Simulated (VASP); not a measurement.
Cs11Br8O2 (a cell with a defect), 21 atoms in the cell. The cell holds a defect, 21 atoms: a = 9.858 Å, b = 9.858 Å, c = 9.858 Å, α = 88.58°, β = 88.58°, γ = 88.58°. 

```yaml
Program: VASP 6.6.1
Task: molecular dynamics
Functional: PBE
Potentials_or_basis: VASP PAW PBE potentials, release 64 (Cs_sv, Br, O)
Cutoff: 520 eV
k_mesh: 1 × 1 × 1
Occupations: fermi-dirac, width 0.05 eV
Spin: no spin polarisation
Dipole_correction: no
Charge: -1
Further_INCAR_settings: LREAL = Auto; ALGO = Normal; EDIFF = 1e-05; ISYM = 0; IBRION = 0; POTIM = 1.0; NSW = 40; NELECT = 168.0
```

Potentials or basis: VASP PAW PBE potentials, release 64 (Cs_sv, Br, O).

Command:

```console
$ cat potpaw_PBE.64/Cs_sv/POTCAR potpaw_PBE.64/Br/POTCAR potpaw_PBE.64/O/POTCAR > POTCAR
$ mpirun -np 1 vasp_gam > vasp.out
```

Hardware: 1 thread of AMD EPYC 9R14 (Zen 4), on a shared host.

Q: Estimate the wall time of this run.

A: Run time: 34 min on 1 thread of AMD EPYC 9R14 (Zen 4) (shared host), peak memory 1.1 GiB. Counts: scf iterations 250, k points 1, ion steps 40.
